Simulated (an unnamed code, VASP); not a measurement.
# Cross-check of MgTe2Pb between VASP and the unnamed code, part 2 of 2

One calculation is typed for both programs; each brings its own data sets and cutoff. How far apart do they land? The cell is invented: As first built, before any earlier steps moved the atoms: it takes the MgCdTe2 structure with some of its atoms replaced by other elements, volume scaled by an estimate. It may not be a known or stable phase. The cell comes out of the VASP series on this material, whose earlier steps may have relaxed, scaled or displaced it; both programs get it as it stands.

VASP 6.6.1 and the unnamed code.

So far. Step 4 (Side by side): The forces differ by 0.8 meV/Å r.m.s., which is 1.3 % of the r.m.s. force of 0.06 eV/Å (both taken over all components). Among the levels compared (up to four filled and three empty ones at each point), filled levels agree within 27 meV and empty ones within 28 meV.

## Step 5: VASP: band structure, PBEsol

Level of this step: PBEsol; plane waves and PAW (Pb_d, Te, Mg); invented cell (VASP).

Levels along a path test the potential and the projectors away from the mesh points.

Contents of INCAR:

```
SYSTEM = MgTe2Pb
PREC = Accurate
ENCUT = 400
EDIFF = 1E-06
NELM = 100
ISMEAR = 0
SIGMA = 0.02
LREAL = .FALSE.
ALGO = Normal
GGA = PS
NBANDS = 28
LORBIT = 11
LWAVE = .FALSE.
LCHARG = .FALSE.
KPAR = 2
NCORE = 2
```

Contents of POSCAR:

```
MgTe2Pb
1.0
    4.8556872069      0.0000000000      0.0000000000
    0.0000000000      4.8556872069      0.0000000000
    0.0000000000      0.0000000000      6.9888935447
Pb Te Mg
1 2 1
Direct
    0.0000000000      0.0000000000      0.0000000000
    0.0000000000      0.5000000000      0.2884569215
    0.5000000000      0.0000000000      0.7115430785
    0.5000000000      0.5000000000      0.5000000000
```

Contents of KPOINTS:

```
Automatic mesh
0
Gamma
3 3 2
0 0 0
```

Contents of KPOINTS_OPT:

```
Line mode
16
Line-mode
Reciprocal
  0.00000000   0.00000000   0.00000000 GAMMA
  0.00000000   0.50000000   0.00000000 X

  0.00000000   0.50000000   0.00000000 X
  0.50000000   0.50000000   0.00000000 M

  0.50000000   0.50000000   0.00000000 M
  0.00000000   0.00000000   0.00000000 GAMMA

  0.00000000   0.00000000   0.00000000 GAMMA
  0.00000000   0.00000000   0.50000000 Z

  0.00000000   0.00000000   0.50000000 Z
  0.00000000   0.50000000   0.50000000 R

  0.00000000   0.50000000   0.50000000 R
  0.50000000   0.50000000   0.50000000 A

  0.50000000   0.50000000   0.50000000 A
  0.00000000   0.00000000   0.50000000 Z

  0.00000000   0.50000000   0.00000000 X
  0.00000000   0.50000000   0.50000000 R

  0.50000000   0.50000000   0.00000000 M
  0.50000000   0.50000000   0.50000000 A
```

The projector-augmented-wave data sets are Pb_d, Te and Mg (PBE family, release 64).

The run is started by

```console
> mpirun -np 4 vasp_std
```

Numbers of over 12 decimals in the logs are rounded to 6 here.

The log of the run:

```text
[banner, memory and clock lines left out]
running    4 mpi-ranks, on    1 nodes
[...]
[... a notice as in an earlier step ...]

 LDA part: xc-table for (Slater+PW92), standard interpolation
 POSCAR, INCAR and KPOINTS ok, starting setup
[...]
entering main loop
       N       E                     dE             d eps       ncg     rms          rms(c)
DAV:   1     0.186275750511E+03    0.18628E+03   -0.93708E+03   336   0.676E+02
DAV:   2     0.180727193634E+01   -0.18447E+03   -0.17450E+03   356   0.201E+02
DAV:   3    -0.143283586542E+02   -0.16136E+02   -0.15958E+02   436   0.682E+01
DAV:   4    -0.148837734704E+02   -0.55541E+00   -0.55510E+00   428   0.155E+01
[...]
DAV:  12    -0.144101455807E+02    0.90855E-05   -0.41593E-05   452   0.266E-02    0.143E-02
DAV:  13    -0.144101622459E+02   -0.16665E-04   -0.36417E-05   368   0.187E-02    0.157E-02
DAV:  14    -0.144101622346E+02    0.11251E-07   -0.81769E-07   348   0.472E-03
   1 F= -.14410162E+02 E0= -.14410162E+02  d E =-.212589E-11
 Start KPOINTS_OPT (optional k-point list driver)
k-point batch [1-6\144]
       N       E                     dE             ncg
DAV:   1     0.163228179907E+03   -0.13866E+03      336
DAV:   2    -0.943734886115E+03   -0.11070E+04      388
DAV:   3    -0.103439803935E+04   -0.90663E+02      436
DAV:   4    -0.103734962302E+04   -0.29516E+01      404
DAV:   5    -0.103748439703E+04   -0.13477E+00      492
DAV:   6    -0.103749038806E+04   -0.59910E-02      440
DAV:   7    -0.103749043228E+04   -0.44218E-04      492
DAV:   8    -0.103749043307E+04   -0.79247E-06      360
[...]
k-point batch [139-144\144]
       N       E                     dE             ncg
DAV:   1     0.372465150210E+02   -0.41831E+04      336
DAV:   2    -0.994248627107E+03   -0.10315E+04      376
DAV:   3    -0.107916939786E+04   -0.84921E+02      440
DAV:   4    -0.108172240386E+04   -0.25530E+01      396
DAV:   5    -0.108186251954E+04   -0.14012E+00      532
DAV:   6    -0.108186454174E+04   -0.20222E-02      444
DAV:   7    -0.108186458291E+04   -0.41174E-04      520
DAV:   8    -0.108186458325E+04   -0.33384E-06      348
```

From OUTCAR (step 5):

```text
  Total       -1.0529245     -1.0529245     -1.3988234      0.0000000      0.0000000      0.0000000
  in kB      -10.2375957    -10.2375957    -13.6007743      0.0000000      0.0000000      0.0000000
  external PRESSURE =     -11.3586552 kB  Pullay stress =       0.0000000 kB

 POSITION                                       TOTAL-FORCE (eV/Angst)
 -----------------------------------------------------------------------------------
      0.00000      0.00000      0.00000        -0.000000     -0.000000      0.000000
      0.00000      2.42784      2.01599         0.000000     -0.000000     -0.135748
      2.42784      0.00000      4.97290        -0.000000     -0.000000      0.135748
      2.42784      2.42784      3.49445         0.000000      0.000000      0.000000
 -----------------------------------------------------------------------------------
    total drift:                                0.000000      0.000000     -0.000000

  FREE ENERGIE OF THE ION-ELECTRON SYSTEM (eV)
  ---------------------------------------------------
  free  energy   TOTEN  =       -14.4101622346 eV

  energy  without entropy=      -14.4101622346  energy(sigma->0) =      -14.41016223

[... 2 parts as in an earlier step ...]

[... 1 further part left out ...]
[key lines of the parts left out:]
E-fermi :   2.5199
```

The run ends at a pressure of -1.14 GPa, with forces up to 0.14 eV/Å.

## Step 6: unnamed code: band structure, PBEsol

The same cell, functional, mesh and smearing now go to the unnamed code, which takes its cutoff from its data sets.

The cell comes out of the VASP series on this material, whose earlier steps may have relaxed, scaled or displaced it; both programs get it as it stands.

Contents of input.yaml:

```yaml
crystal:
  lattice:
    - [4.8556872069, 0.0, 0.0]
    - [0.0, 4.8556872069, 0.0]
    - [0.0, 0.0, 6.9888935447]
  atoms:
    - { symbol: Pb, position: [0.0, 0.0, 0.0] }
    - { symbol: Te, position: [0.0, 0.5, 0.2884569215] }
    - { symbol: Te, position: [0.5, 0.0, 0.7115430785] }
    - { symbol: Mg, position: [0.5, 0.5, 0.5] }
hamiltonian:
  xc: pbesol
  pseudopotentials: { kind: paw }
kpoints:
  mp_grid: { grid: [3, 3, 2] }
  band_path:
    path:
      - [0.0, 0.0, 0.0]
      - [0.0, 0.13333, 0.0]
      - [0.0, 0.3, 0.0]
      - [0.0, 0.46667, 0.0]
      - [0.1, 0.5, 0.0]
      - [0.26667, 0.5, 0.0]
      - [0.43333, 0.5, 0.0]
      - [0.5, 0.5, 0.0]
      - [0.43333, 0.43333, 0.0]
      - [0.26667, 0.26667, 0.0]
      - [0.1, 0.1, 0.0]
      - [0.0, 0.0, 0.03333]
      - [0.0, 0.0, 0.2]
      - [0.0, 0.0, 0.36667]
      - [0.0, 0.0, 0.5]
      - [0.0, 0.16667, 0.5]
      - [0.0, 0.3, 0.5]
      - [0.0, 0.46667, 0.5]
      - [0.1, 0.5, 0.5]
      - [0.26667, 0.5, 0.5]
      - [0.43333, 0.5, 0.5]
      - [0.5, 0.5, 0.5]
      - [0.43333, 0.43333, 0.5]
      - [0.26667, 0.26667, 0.5]
      - [0.1, 0.1, 0.5]
      - [0.0, 0.5, 0.03333]
      - [0.0, 0.5, 0.2]
      - [0.0, 0.5, 0.36667]
      - [0.5, 0.5, 0.0]
      - [0.5, 0.5, 0.16667]
      - [0.5, 0.5, 0.33333]
      - [0.5, 0.5, 0.5]
    npoints: 1
scf:
  occupations: { method: gaussian, width: 0.02 }
  n_extra_bands: 8
output:
  forces: true
  stress: true
  eigenvalues: true
```

The run is started by

```console
> dft run input.yaml --threads 2 --pin off --max-ram 4608MiB --backend cpu --events-out ev --progress --plain --runs-dir out
```

The log of the run:

```text
[...]
Crystal: 4 atoms, lattice volume = 164.782 Å³
Basis set: ecut = 420 eV, 3251 PW (Γ), exchange–correlation on 72×72×96 points (8 copies of the dense FFT grid, shifted against one another)
Bands: 36, of which v1, the nominal top of the filled ones, is band 28 counted from 1 (27 counted from 0)
Symmetry: 8 space group operations
[...]
k-points: 6 of 18
[...]
k-point 0: bands = [... 24 lower, 3.0087, 3.3950, 3.8062, 3.8062, 6.3834, 6.6491, 7.1540, 7.1540, ... 4 higher]
  k-point 1: bands = [... 24 lower, 3.0103, 3.1245, 3.1245, 4.4995, 5.9731, 7.3215, 7.6328, 7.7846, ... 4 higher]
  k-point 2: bands = [... 24 lower, 2.7243, 2.9150, 3.5727, 4.6012, 6.7401, 7.4168, 7.4282, 7.7247, ... 4 higher]
  k-point 5: bands = [... 24 lower, 2.1357, 2.7572, 3.1362, 4.6822, 6.6448, 7.4173, 8.3774, 8.9046, ... 4 higher]
[key lines of the parts left out:]
SCF converged after 7 iterations
Free energy (F): -27471.659936 eV
Fermi energy:    5.327897 eV
P = ⅓ Tr σ = -1.1284 GPa (-11.284 kbar)
```

It took 12 s on 2 threads of Arm Neoverse N1, shared host; peak memory 0.42 GiB.

## Step 7: Comparison

What differs besides the data sets and the points named for the pairs above, as far as they apply: VASP leaves aspherical gradient terms in its spheres out (LASPH is not set), the unnamed code keeps them. Total energies have different zeros and are not compared.

Compared:

```csv
quantity,unnamed code,VASP,difference
pressure (GPa),-1.13,-1.14,+0.01
gap over the path points (eV),0.819,0.815,+0.004
```

Forces (eV/Å; atoms numbered as in POSCAR):

```csv
atom,"unnamed code x, y, z","VASP x, y, z"
Pb1,"0.000, 0.000, 0.000","0.000, 0.000, 0.000"
Te2,"0.000, 0.000, -0.135","0.000, 0.000, -0.136"
Te3,"0.000, 0.000, 0.135","0.000, 0.000, 0.136"
Mg4,"0.000, 0.000, 0.000","0.000, 0.000, 0.000"
```

Levels at points of the path, from each program's valence-band top (eV; 4 filled, then empty):

```csv
k (reciprocal lattice),unnamed code,VASP
0.000 0.000 0.000,-2.06 -1.68 -1.27 -1.27 1.31 1.58 2.08,-2.07 -1.68 -1.26 -1.26 1.31 1.57 2.08
0.000 0.133 0.000,-2.46 -1.75 -1.30 -0.98 1.41 1.79 2.13,-2.46 -1.75 -1.30 -0.98 1.41 1.79 2.13
0.000 0.300 0.000,-2.23 -2.22 -1.45 -0.54 1.60 2.25 2.31,-2.23 -2.22 -1.45 -0.54 1.59 2.25 2.31
0.000 0.467 0.000,-2.75 -1.88 -1.74 -0.32 2.06 2.30 2.47,-2.75 -1.88 -1.74 -0.32 2.06 2.29 2.47
0.100 0.500 0.000,-2.75 -1.98 -1.94 -0.30 2.01 2.07 2.64,-2.76 -1.98 -1.94 -0.30 2.00 2.07 2.64
0.267 0.500 0.000,-2.68 -2.46 -2.26 -0.69 1.39 1.39 3.31,-2.68 -2.46 -2.26 -0.69 1.38 1.39 3.30
0.433 0.500 0.000,-2.60 -2.60 -2.29 -1.24 0.87 0.87 2.76,-2.61 -2.61 -2.30 -1.24 0.87 0.87 2.75
0.500 0.500 0.000,-2.59 -2.59 -2.29 -1.30 0.82 0.82 2.70,-2.60 -2.60 -2.29 -1.31 0.81 0.81 2.69
0.433 0.433 0.000,-2.68 -2.55 -2.29 -1.18 0.87 0.98 2.82,-2.68 -2.55 -2.29 -1.18 0.86 0.97 2.81
0.267 0.267 0.000,-2.83 -2.14 -2.03 -0.55 1.24 2.21 2.98,-2.84 -2.14 -2.04 -0.55 1.23 2.20 2.98
```

The forces differ by 0.2 meV/Å r.m.s., which is 0.3 % of the r.m.s. force of 0.06 eV/Å (both taken over all components). Among the levels compared (up to four filled and three empty ones at each point), filled levels agree within 4 meV and empty ones within 9 meV. The unnamed code's pressure holds a Pulay correction of 0.01 GPa; VASP's holds none.

## Step 8: VASP: dielectric response, PBE

The response to a field tests empty states and converges slowly with the mesh.

Contents of INCAR:

```
SYSTEM = MgTe2Pb
PREC = Accurate
ENCUT = 400
EDIFF = 1E-08
NELM = 100
ISMEAR = 0
SIGMA = 0.01
LREAL = .FALSE.
ALGO = Normal
GGA = PE
NBANDS = 20
LORBIT = 11
LWAVE = .FALSE.
LCHARG = .FALSE.
KPAR = 4
LEPSILON = .TRUE.
```

POSCAR is that of step 5.

Contents of KPOINTS:

```
Automatic mesh
0
Gamma
5 5 3
0 0 0
```

The run is started by

```console
> mpirun -np 4 vasp_std
```

The log of the run:

```text
[banner, memory and clock lines left out]
running    4 mpi-ranks, on    1 nodes
[...]
LDA part: xc-table for (Slater+PW92), standard interpolation
 POSCAR, INCAR and KPOINTS ok, starting setup
[...]
entering main loop
       N       E                     dE             d eps       ncg     rms          rms(c)
DAV:   1     0.188997397605E+03    0.18900E+03   -0.97167E+03   480   0.960E+02
DAV:   2     0.428409214340E+01   -0.18471E+03   -0.17913E+03   520   0.262E+02
DAV:   3    -0.133631812395E+02   -0.17647E+02   -0.17500E+02   628   0.894E+01
DAV:   4    -0.138720172027E+02   -0.50884E+00   -0.50854E+00   584   0.200E+01
[...]
DAV:  16    -0.134192130505E+02   -0.15053E-06   -0.10369E-07   516   0.206E-03    0.857E-04
DAV:  17    -0.134192130061E+02    0.44375E-07   -0.23164E-08   548   0.115E-03    0.499E-04
DAV:  18    -0.134192130147E+02   -0.86088E-08   -0.22197E-09   296   0.349E-04
   1 F= -.13419213E+02 E0= -.13419213E+02  d E =-.191530E-35
 Linear response reoptimize wavefunctions to high precision
[...]
RMM:  16    -0.311904440114E+01    0.22233E-06   -0.59686E-07  1316   0.162E-04    0.872E-05
RMM:  17    -0.311904391560E+01    0.48554E-06   -0.34799E-07   867   0.823E-05    0.491E-06
 change of polarisation eV/A/(eV/A) component  2 :    -0.186     5.656     0.002
 dielectric tensor                  component  2 :    -0.204     7.211     0.002
 Linear response to external field, progress :
  Direction:   3
       N       E                     dE             d eps       ncg     rms          rms(c)
RMM:   1    -0.346610421979E+01   -0.34661E+01   -0.14828E+01  1416   0.616E+00
RMM:   2    -0.366973826051E+01   -0.20363E+00   -0.11910E-01  1290   0.163E+00    0.356E+00
RMM:   3    -0.330322236062E+01    0.36652E+00   -0.49409E-01  1197   0.312E+00    0.171E+00
RMM:   4    -0.336624418765E+01   -0.63022E-01   -0.32034E-01  1268   0.276E+00    0.544E-01
[...]
RMM:  16    -0.350095946761E+01   -0.31246E-06   -0.18168E-07   991   0.124E-04    0.434E-05
RMM:  17    -0.350095924767E+01    0.21993E-06   -0.56519E-08   595   0.639E-05    0.157E-05
RMM:  18    -0.350095869058E+01    0.55709E-06    0.13050E-07   418   0.546E-05    0.429E-06
 change of polarisation eV/A/(eV/A) component  3 :     0.023    -0.105     6.353
 dielectric tensor                  component  3 :     0.026    -0.116     7.976
 Born effective charges drift removed
```

Parts of OUTCAR (step 8):

```text
  Total       -0.0224351     -0.0224351      0.1732726      0.0000000      0.0000000     -0.0000000
  in kB       -0.2181363     -0.2181363      1.6847312      0.0000000      0.0000000     -0.0000000
  external PRESSURE =       0.4161529 kB  Pullay stress =       0.0000000 kB

 POSITION                                       TOTAL-FORCE (eV/Angst)
 -----------------------------------------------------------------------------------
      0.00000      0.00000      0.00000        -0.000000     -0.000000      0.000000
      0.00000      2.42784      2.01599        -0.000000     -0.000000      0.007755
      2.42784      0.00000      4.97290         0.000000     -0.000000     -0.007755
      2.42784      2.42784      3.49445         0.000000      0.000000      0.000000
 -----------------------------------------------------------------------------------
    total drift:                                0.000000      0.000000     -0.000000

 MACROSCOPIC STATIC DIELECTRIC TENSOR (including local field effects in DFT)
 ------------------------------------------------------
           7.210727    -0.000000     0.000000
           0.000000     7.210727     0.000000
           0.000000     0.000000     7.975966
 ------------------------------------------------------

[... 1 part as in an earlier step ...]

[... 1 further part left out ...]
```

## Step 9: unnamed code: dielectric response, PBE

The same cell, functional and mesh now go to the unnamed code, which takes its cutoff from its data sets.

The cell comes out of the VASP series on this material, whose earlier steps may have relaxed, scaled or displaced it; both programs get it as it stands.

Contents of input.yaml:

```yaml
crystal:
  lattice:
    - [4.8556872069, 0.0, 0.0]
    - [0.0, 4.8556872069, 0.0]
    - [0.0, 0.0, 6.9888935447]
  atoms:
    - { symbol: Pb, position: [0.0, 0.0, 0.0] }
    - { symbol: Te, position: [0.0, 0.5, 0.2884569215] }
    - { symbol: Te, position: [0.5, 0.0, 0.7115430785] }
    - { symbol: Mg, position: [0.5, 0.5, 0.5] }
hamiltonian:
  xc: pbe
  pseudopotentials: { kind: paw }
kpoints:
  mp_grid: { grid: [5, 5, 3] }
scf:
  occupations: { method: fixed }
dielectric:
  method: response
```

The run is started by

```console
> dft run input.yaml --threads 2 --pin off --max-ram 4608MiB --backend cpu --events-out ev --progress --plain --runs-dir out
```

The log of the run:

```text
[...]
Crystal: 4 atoms, lattice volume = 164.782 Å³
Basis set: ecut = 420 eV, 3251 PW (Γ), exchange–correlation on 72×72×96 points (8 copies of the dense FFT grid, shifted against one another)
Bands: 34, of which v1, the nominal top of the filled ones, is band 28 counted from 1 (27 counted from 0)
Symmetry: 8 space group operations
k-points: 24 of 75 (irreducible under 2 space group operations, time reversal used)
[...]
-0.00000   -2.20917   -0.00000
[...]
site 2:
[...]
-0.00000    0.00000   -2.20478
    site 3:
         1.91972    0.00000    0.00000
         0.00000    1.91972    0.00000
         0.00000    0.00000    2.18716
  Z* charge neutrality: 2.749e-3 e pre-enforcement
  solved inside a basis spanned on kpoints, on 8×8×6 k-points, its susceptibility summed on 10×10×6: ε∞ is read to err by 3.5e-2, Z* by 1.8e-2 e (field_mesh: kpoints solves on kpoints); Z* is corrected for what the basis lacks
[key lines of the parts left out:]
SCF converged after 10 iterations
Free energy (F): -27792.201369 eV
Fermi energy:    4.824777 eV
```

Elapsed: 2.3 min, on 2 threads; peak memory 0.98 GiB.

## Step 10: Side by side

What differs besides the data sets and the points named for the pairs above, as far as they apply: VASP's response is taken on the typed mesh, the unnamed code refines its own for the field response alone. Total energies have different zeros and are not compared.

Compared:

```csv
quantity,unnamed code,VASP,difference
ε∞ xx,7.26,7.21,+0.67 %
ε∞ yy,7.26,7.21,+0.67 %
ε∞ zz,8.11,7.98,+1.65 %
Born charge of Pb1 (mean of the diagonal) (e),1.95,1.93,+0.02
Born charge of Te2 (mean of the diagonal) (e),-1.98,-1.96,-0.02
Born charge of Mg4 (mean of the diagonal) (e),2.01,2.00,+0.01
```

## Step 11: What came out

```json
{
 "difference in gap over the path points (band structure, LDA)": "0.022 eV",
 "difference in gap over the path points (band structure, PBEsol)": "0.0041 eV",
 "difference in ε∞ zz (dielectric response, PBE)": "1.7 %"
}
```

What this shows: The difference in ε∞ zz is 1.7 % (dielectric response, PBE), within the 5 % picked in this series as the mark of a large difference. 2 further runs on this material are not shown. Differences of this kind measure data sets and numerical settings, not the functional's error against experiment.

[Lines on the potential files, build, host, timing and source positions are cut from VASP's logs without a mark.]

[Logs are printed without paths, hosts, clocks, repeated set-up lines and the standing remarks that a program may print on its own settings, such as how far it seeks lower states.]

[Hosts, paths, dates, database ids (printed as entryN), source tags and the programs' standing remarks are cut or masked in the printed files.]
